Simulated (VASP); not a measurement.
# Nb4P4O19 (a cell with a defect) (V_O hop (2.5 A)) in VASP: a series of runs

The runs below take Nb4P4O19 (a cell with a defect) (V_O hop (2.5 A)) through single point, with PBEsol.

All numbers are computed with VASP 6.6.1; they aren't measurements. Logs are shortened: lines on timing, memory, paths and dates and some standing lists are left out, and cuts for length are marked.

## (1) The cell of the first run

The cell holds a defect, 27 atoms: a = 7.627 Å, b = 7.627 Å, c = 9.120 Å, α = 53.28°, β = 53.28°, γ = 73.44°.

## (2) Single point, PBEsol

Input file INCAR:

```
  ALGO = Normal
  EDIFF = 1E-6
  ENCUT = 520
  GGA = PS
  ISIF = 2
  ISMEAR = 0
  LASPH = T
  LCHARG = F
  LREAL = Auto
  LWAVE = F
  NBANDS = 112
  NELM = 100
  PREC = Accurate
  SIGMA = 0.01
```

Input file KPOINTS:

```
k-points
0
Gamma
  1 1 1
```

Input file POSCAR:

```
Nb4P4O19
1.0
    0.0000000000      6.4484897000      4.0720902200
    6.4484897000      0.0000000000      4.0720902200
    6.4484897000      6.4484897000      0.0000000000
Nb P O
4 4 19
Direct
    0.3635619091      0.8542521359      0.6381418389
    0.8554224029      0.3623636703      0.1462750837
    0.1364500230      0.6267462277      0.3737553991
    0.6447159267      0.1376799983      0.8628374026
    0.2467519362      0.2456022905      0.2522759658
    0.7441464235      0.7482499872      0.7548955131
    0.2502090620      0.2446602998      0.7558472110
    0.7930473961      0.7618713948      0.2386315891
    0.1470940251      0.6384504678      0.8524893380
    0.6374849013      0.1480218952      0.3620333914
    0.3223154738      0.8657083399      0.1347824725
    0.8424008589      0.3739167894      0.6266227852
    0.2633895638      0.4569277722      0.5435570154
    0.7637646409      0.9599131926      0.0405061790
    0.4560331539      0.2597380977      0.7407646509
    0.5663373871      0.7520288391      0.4446498287
    0.2444006269      0.4535454968      0.2457992542
    0.7588727379      0.9530778702      0.7430919361
    0.4545139517      0.2574254742      0.0474486078
    0.9433202360      0.7546908391      0.5469994623
    0.2403729060      0.0442314845      0.4558799992
    0.7399000714      0.5446527674      0.9563394901
    0.0450612468      0.2312890922      0.2609858486
    0.5368773665      0.7395306890      0.7691781453
    0.2377057093      0.0440620220      0.7607034030
    0.7625660955      0.5557690711      0.2485637444
    0.0419491006      0.2398785736      0.9563982932
```

Potentials or basis: VASP PAW PBE potentials, release 64 (Nb_sv, P, O).

Run with:

```console
$ cat potpaw_PBE.64/Nb_sv/POTCAR potpaw_PBE.64/P/POTCAR potpaw_PBE.64/O/POTCAR > POTCAR
$ mpirun -np 1 vasp_gam > vasp.out
```

OUTCAR:

```text
EDIFF = 1E-6
   ENCUT = 520
   GGA = PS
   ISIF = 2
   ISMEAR = 0
   LASPH = T
   LREAL = Auto
   NELM = 100
   PREC = Accurate

 ion  position               nearest neighbor table
   1  0.364  0.854  0.638-   9 1.76  16 1.95  24 1.98  21 1.99  25 2.03  10 2.31
   2  0.855  0.362  0.146-  10 1.76  26 1.95  23 1.98  22 1.99  27 2.03   9 2.31
   3  0.136  0.627  0.374-  11 1.76  13 1.92  17 1.96  20 1.96  12 2.24
   4  0.645  0.138  0.863-  12 1.78  14 1.93  18 1.98  19 1.98  15 2.02  11 2.44
   5  0.247  0.246  0.252-  23 1.52  21 1.53  19 1.53  17 1.55
   6  0.744  0.748  0.755-  24 1.52  22 1.53  18 1.53  20 1.55
   7  0.250  0.245  0.756-  15 1.52  25 1.53  27 1.53  13 1.58
   8  0.793  0.762  0.239-  26 1.60  16 1.60  14 1.62
   9  0.147  0.638  0.852-   1 1.76   2 2.31
  10  0.637  0.148  0.362-   2 1.76   1 2.31
  11  0.322  0.866  0.135-   3 1.76   4 2.44
  12  0.842  0.374  0.627-   4 1.78   3 2.24
  13  0.263  0.457  0.544-   7 1.58   3 1.92
  14  0.764  0.960  0.041-   8 1.62   4 1.93
[... 11 lines left out ...]
  26  0.763  0.556  0.249-   8 1.60   2 1.95
  27  0.042  0.240  0.956-   7 1.53   2 2.03

  LATTYP: Found a body centered tetragonal cell.
 ALAT       =     9.1195415906
 C/A-ratio  =     0.8930471295

  Lattice vectors:

 A1 = (   0.0000000000,  -6.4484897000,  -4.0720902200)
 A2 = (   0.0000000000,   6.4484897000,  -4.0720902200)
 A3 = (   6.4484897000,   0.0000000000,   4.0720902200)

Analysis of symmetry for initial positions (statically):
=====================================================================
 Subroutine PRICEL returns:
 Original cell was already a primitive cell.

 Routine SETGRP: Setting up the symmetry group for a
 body centered tetragonal supercell.

 Subroutine GETGRP returns: Found  1 space group operations
 (whereof  1 operations were pure point group operations)
 out of a pool of 16 trial point group operations.

The static configuration has the point symmetry C_1 .

Analysis of symmetry for dynamics (positions and initial velocities):
=====================================================================
 Subroutine PRICEL returns:
 Original cell was already a primitive cell.

 Routine SETGRP: Setting up the symmetry group for a
 body centered tetragonal supercell.

 Subroutine GETGRP returns: Found  1 space group operations
 (whereof  1 operations were pure point group operations)
 out of a pool of 16 trial point group operations.

The dynamic configuration has the point symmetry C_1 .

 Subroutine INISYM returns: Found  1 space group operations
 (whereof  1 operations are pure point group operations),
 and found     1 'primitive' translations

----------------------------------------------------------------------------------------

                                     Primitive cell

  volume of cell :     338.6596

  direct lattice vectors                    reciprocal lattice vectors
     0.000000000  6.448489700  4.072090220    -0.077537536  0.077537536  0.122787063
     6.448489700  0.000000000  4.072090220     0.077537536 -0.077537536  0.122787063
     6.448489700  6.448489700  0.000000000     0.077537536  0.077537536 -0.122787063

  length of vectors
     7.626594140  7.626594140  9.119541591     0.164623212  0.164623212  0.164623212

  position of ions in fractional coordinates (direct lattice)
     0.363561909  0.854252136  0.638141839
     0.855422403  0.362363670  0.146275084
     0.136450023  0.626746228  0.373755399
     0.644715927  0.137679998  0.862837403
     0.246751936  0.245602291  0.252275966
     0.744146423  0.748249987  0.754895513
[... 19 lines left out ...]
     0.762566095  0.555769071  0.248563744
     0.041949101  0.239878574  0.956398293

  ion indices of the primitive-cell ions
   primitive index   ion index
                 1           1
                 2           2
                 3           3
                 4           4
                 5           5
                 6           6
[... 19 lines left out ...]
                26          26
                27          27

----------------------------------------------------------------------------------------

 KPOINTS: k-points

Automatic generation of k-mesh.
 Grid dimensions read from file:
 generate k-points for:    1    1    1

 Generating k-lattice:

  Cartesian coordinates                     Fractional coordinates (reciprocal lattice)
    -0.077537536  0.077537536  0.122787063     1.000000000  0.000000000  0.000000000
     0.077537536 -0.077537536  0.122787063     0.000000000  1.000000000  0.000000000
     0.077537536  0.077537536 -0.122787063    -0.000000000 -0.000000000  1.000000000

  Length of vectors
     0.164623212  0.164623212  0.164623212

  Shift w.r.t. Gamma in fractional coordinates (k-lattice)
     0.000000000  0.000000000  0.000000000

 Subroutine IBZKPT returns following result:
 ===========================================

 Found      1 irreducible k-points:

 Following reciprocal coordinates:
            Coordinates               Weight
  0.000000  0.000000  0.000000      1.000000
   k-points           NKPTS =      1   k-points in BZ     NKDIM =      1   number of bands    NBANDS=    112
   number of dos      NEDOS =    301   number of ions     NIONS =     27
   total plane-waves  NPLWV = 252000
   dimension x,y,z NGX =    60 NGY =   60 NGZ =   70
   dimension x,y,z NGXF=   120 NGYF=  120 NGZF=  140
   ions per type =               4   4  19
   NGX,Y,Z   is equivalent  to a cutoff of  13.08, 13.08, 12.76 a.u.
   NGXF,Y,Z  is equivalent  to a cutoff of  26.16, 26.16, 25.52 a.u.
 SYSTEM =  unknown system
   PREC   = accura    normal or accurate (medium, high low for compatibility)
   ISTART =      0    job   : 0-new  1-cont  2-samecut
   ICHARG =      2    charge: 1-file 2-atom 10-const
   ISPIN  =      1    spin polarized calculation?
   LNONCOLLINEAR =      F non collinear calculations
   LSORBIT =      F    spin-orbit coupling
   LASPH  =      T    aspherical Exc in radial PAW
   ENCUT  =  520.0 eV  38.22 Ry    6.18 a.u.  14.18 14.18 16.96*2*pi/ulx,y,z
   NELM   =    100;   NELMIN=  2; NELMDL= -5     # of ELM steps
   EDIFF  = 0.1E-05   stopping-criterion for ELM
   LREAL  =      T    real-space projection
   EDIFFG = 0.1E-04   stopping-criterion for IOM
   NSW    =      0    number of steps for IOM
   IBRION =     -1    ionic relax: 0-MD 1-quasi-New 2-CG
   NFREE  =      0    steps in history (QN), initial steepest desc. (CG)
   ISIF   =      2    stress and relaxation
   ISYM   =      2    0-nonsym 1-usesym 2-fastsym
   POTIM  = 0.5000    time-step for ionic-motion
   TEBEG  =    0.0;   TEEND  =   0.0 temperature during run
   PSTRESS=    0.0 pullay stress
   NELECT =     186.0000    total number of electrons
   NUPDOWN=      -1.0000    fix difference up-down
   EMIN   =  10.00;   EMAX   =-10.00  energy-range for DOS
   EFERMI =   0.00;   METHOD = LEGACY
   ISMEAR =     0;   SIGMA  =   0.01  broadening in eV -4-tet -1-fermi 0-gaus
   EFERMI_NEDOS =   21; number of points for ismear=-14 and -15
   IALGO  =     38    algorithm
   IMIX   =      4    mixing-type and parameters
     AMIX     =   0.40;   BMIX     =  1.00
     AMIX_MAG =   1.60;   BMIX_MAG =  1.00
  volume/ion in A,a.u.               =      12.54        84.64
  Fermi-wavevector in a.u.,A,eV,Ry     =   1.340679  2.533515 24.455372  1.797419
  Thomas-Fermi vector in A             =   2.468972
   LORBIT       =      0    0 simple, 1 ext, 2 COOP (PROOUT), +10 PAW based schemes
   GGA     = PS    functional components
   LHFCALC =     F    Hartree Fock is set to
   AEXX    =    0.0000 exact exchange contribution
   IVDW    =     0    specifies the selected vdW correction
   LEPSILON=     F    determine dielectric tensor
   LRPA    =     F    only Hartree local field effects (RPA)
 non-spin polarized calculation
 Gauss-broadening in eV      SIGMA  =   0.01
  energy-cutoff  :      520.00
  volume of cell :      338.66
 maximum number of plane-waves:      4550
 NGX is ok and might be reduce to    60
   NGX = 29   NGY = 29   NGZ = 33

 number of electron     185.9999992 magnetization

 Free energy of the ion-electron system (eV)
  ---------------------------------------------------
  ext. energy  EPLUGINS =         0.00000000
  ---------------------------------------------------
  free energy    TOTEN  =      -232.03508863 eV

  energy without entropy =     -232.03508863  energy(sigma->0) =     -232.03508863

 E-fermi :   3.1527     XC(G=0): -10.2822

 val. band max:        3.0347303812   @ k =   0.0000   0.0000   0.0000
 cond. band min:       5.7492411689   @ k =   0.0000   0.0000   0.0000
 fundamental gap:      2.7145107877
 Fermi energy:         3.1526715465

 k-point     1 :       0.0000    0.0000    0.0000
  band No.  band energies     occupation
      1     -52.2938      2.00000
      2     -52.2404      2.00000
      3     -51.9480      2.00000
      4     -51.9463      2.00000
      5     -28.6285      2.00000
      6     -28.5636      2.00000
[... 97 lines left out ...]
    104       7.7149      0.00000
    105       7.7343      0.00000
 [bands above 105 left out]

------------------------ aborting loop because EDIFF is reached ----------------------------------------

  FORCE on cell =-STRESS in cart. coord.  units (eV):
  Direction    XX          YY          ZZ          XY          YZ          ZX
  --------------------------------------------------------------------------------------
  -------------------------------------------------------------------------------------
  Total       -5.7304302     -2.7226354     -3.4711137      0.0024653      0.1063285      0.0051092
  in kB      -27.1103050    -12.8806168    -16.4216205      0.0116630      0.5030335      0.0241713
  external PRESSURE =     -18.8041808 kB  Pullay stress =       0.0000000 kB

 VOLUME and BASIS-vectors are now :
 -----------------------------------------------------------------------------
  energy-cutoff  :      520.00
  volume of cell :      338.66
      direct lattice vectors                 reciprocal lattice vectors
     0.000000000  6.448489700  4.072090220    -0.077537536  0.077537536  0.122787063
     6.448489700  0.000000000  4.072090220     0.077537536 -0.077537536  0.122787063
     6.448489700  6.448489700  0.000000000     0.077537536  0.077537536 -0.122787063

 POSITION                                       TOTAL-FORCE (eV/Angst)
 -----------------------------------------------------------------------------------
      9.62369      6.45948      4.95905        -0.014879     -0.004631      0.097890
      3.27995      6.45944      4.95893         0.012186     -0.004672      0.097606
      6.45172      3.29005      3.10780         0.000589      0.051336     -0.097077
      6.45183      9.72144      3.18599        -0.001474      0.012860     -0.061238
      3.21056      3.21798      2.00491        -0.011563      0.001790     -0.005222
      9.69302      9.66656      6.07717         0.013336      0.005695     -0.006719
[... 19 lines left out ...]
      5.18673      6.52026      5.36838        -0.047249     -0.005607     -0.003700
      7.71418      6.43783      1.14763         0.029229     -0.000458      0.009399
 -----------------------------------------------------------------------------------
    total drift:                               -0.002389     -0.000634     -0.002876

  FREE ENERGIE OF THE ION-ELECTRON SYSTEM (eV)
  ---------------------------------------------------
  free  energy   TOTEN  =      -232.0350886259 eV

  energy  without entropy=     -232.0350886259  energy(sigma->0) =     -232.03508863
```

Run time: 74 s. Hardware: 1 thread of Intel Xeon 6975P-C (Granite Rapids), shared host; peak memory 0.54 GiB.

Results:

```yaml
Free_energy: -232.0351 eV
Pressure: -1.9 GPa
Largest_force: 0.113 eV/Å
Band_gap_on_the_k_mesh: 2.71 eV
```

Forces on the atoms (eV/Å):
```
Nb  -0.015 -0.005  0.098
Nb   0.012 -0.005  0.098
Nb   0.001  0.051 -0.097
Nb  -0.001  0.013 -0.061
P   -0.012  0.002 -0.005
P    0.013  0.006 -0.007
P    0.001  0.002  0.015
P    0.000  0.012  0.008
O    0.002 -0.003 -0.113
O   -0.001  0.003 -0.109
O   -0.001 -0.011  0.099
O    0.000 -0.002  0.096
O    0.001 -0.031 -0.019
O    0.003 -0.047 -0.008
O    0.000  0.031 -0.020
O    0.048 -0.001 -0.003
O    0.036 -0.001 -0.015
O    0.018 -0.005 -0.022
O   -0.021  0.000 -0.022
O   -0.032 -0.002 -0.016
O    0.002  0.024  0.018
O   -0.004  0.025  0.021
O    0.002 -0.026  0.021
O   -0.004 -0.027  0.025
O   -0.031  0.002  0.012
O   -0.047 -0.006 -0.004
O    0.029  0.000  0.009
```

Caveat: the k points lie up to 1.03 Å⁻¹ apart; the PAW data sets were made with another functional, which shifts forces and pressure a little.

## (3) Single point, PBEsol, collinear spin

Input file INCAR:

```
SYSTEM = Nb4P4O19
  ALGO = Normal
  EDIFF = 1E-7
  ENCUT = 520
  GGA = PS
  ISIF = 2
  ISMEAR = 0
  ISPIN = 2
  LASPH = .TRUE.
  LCHARG = .TRUE.
  LELF = .TRUE.
  LMAXMIX = 4
  LORBIT = 11
  LREAL = Auto
  LVHAR = .TRUE.
  LWAVE = .FALSE.
  MAGMOM = 0 0 0.01 0 0 0 0 0.09 0 0 0 0.02 0 0.07 0 0.09 0 0 0 0 0 0 0 0 0 0.09 0
  NBANDS = 116
  NELECT = 185.0
  NELM = 150
  NUPDOWN = 1.0
  PREC = Accurate
  SIGMA = 0.01
```

Input file KPOINTS:

```
k-points
0
G
  1 1 1
  0 0 0
```

Input file POSCAR:

```
Nb4P4O19
1.0
    0.0000000000      6.4484897000      4.0720902200
    6.4484897000      0.0000000000      4.0720902200
    6.4484897000      6.4484897000      0.0000000000
Nb P O
4 4 19
Direct
    0.3586159337      0.8556118638      0.6461692605
    0.8598238278      0.3543968867      0.1449535993
    0.1454571233      0.6192494119      0.3813424474
    0.6463807803      0.1515946770      0.8489518633
    0.2515305184      0.2447860144      0.2505407454
    0.7463655105      0.7499937466      0.7557917809
    0.2496172206      0.2431025382      0.7573980548
    0.7593103089      0.7603338638      0.2403239793
    0.1472625423      0.6370135097      0.8538987369
    0.6375163112      0.1467732694      0.3635522985
    0.3212157354      0.8613242398      0.1391921045
    0.8476012696      0.3858629544      0.6146150698
    0.2778727133      0.4591641819      0.5417812648
    0.7578813952      0.9618193310      0.0394281558
    0.4549491411      0.2570181076      0.7429069170
    0.5671949289      0.7437521796      0.4528865843
    0.2457656912      0.4496919149      0.2500788161
    0.7625970059      0.9581552277      0.7399687854
    0.4595829111      0.2611698970      0.0418437147
    0.9447171506      0.7507678014      0.5506068418
    0.2484592447      0.0401293842      0.4519503148
    0.7402458199      0.5480791213      0.9601160414
    0.0497657743      0.2313345938      0.2575342963
    0.5378171505      0.7436783550      0.7694350227
    0.2318075629      0.0441764724      0.7636106434
    0.7628914418      0.5482737947      0.2562235431
    0.0396158933      0.2365856344      0.9567742152
```

Potentials or basis: VASP PAW PBE potentials, release 64 (Nb_sv, P, O).

Run with:

```console
$ cat potpaw_PBE.64/Nb_sv/POTCAR potpaw_PBE.64/P/POTCAR potpaw_PBE.64/O/POTCAR > POTCAR
$ mpirun -np 1 vasp_gam > vasp.out
```

Run time: 3.1 min. Hardware: 1 thread of Intel Xeon 6975P-C (Granite Rapids), shared host; peak memory 0.71 GiB.

It converged, with:

```yaml
Free_energy: -235.6275 eV
Largest_force: 0.124 eV/Å
Net_moment: 1.00 μB per cell
Site_moments: Nb +0.01; P +0.00, +0.22; O +0.00, +0.02, +0.07, +0.10 μB
Valence_electrons_inside_the_program's_atomic_spheres: Nb 10.45, 10.52, 10.42; P 2.39, 2.41; O 5.02, 4.99, 5.01, 5.16, 5.19, 5.14, 5.15, 5.17
```

Forces in eV/Å, atoms in the order of the input:
```
Nb  -0.007  0.006  0.118
Nb   0.005  0.006  0.116
Nb  -0.002  0.048 -0.099
Nb   0.000  0.007 -0.071
P    0.000  0.002 -0.007
P    0.003  0.003 -0.007
P    0.001  0.015  0.010
P    0.000  0.009  0.009
O   -0.003 -0.006 -0.123
O    0.002 -0.001 -0.124
O   -0.003 -0.021  0.117
O    0.003 -0.011  0.082
O    0.002 -0.015 -0.033
O   -0.002 -0.041 -0.025
O    0.000  0.031 -0.015
O    0.047 -0.018  0.005
O    0.029  0.013 -0.018
O    0.022  0.002 -0.017
O   -0.022  0.006 -0.019
O   -0.028  0.010 -0.017
O    0.006  0.020  0.026
O   -0.006  0.028  0.021
O    0.002 -0.033  0.013
O   -0.004 -0.031  0.016
O   -0.024 -0.006  0.017
O   -0.046 -0.017  0.003
O    0.025 -0.007  0.019
```

Caveat: the k points lie up to 1.03 Å⁻¹ apart; the cell carries a net charge on a neutralising background, which shifts energy and pressure; the cell is charged against a uniform background, so pressure and absolute levels hang on convention; the PAW data sets were made with another functional, which shifts forces and pressure a little; the total moment is fixed, so each spin has its own Fermi level.
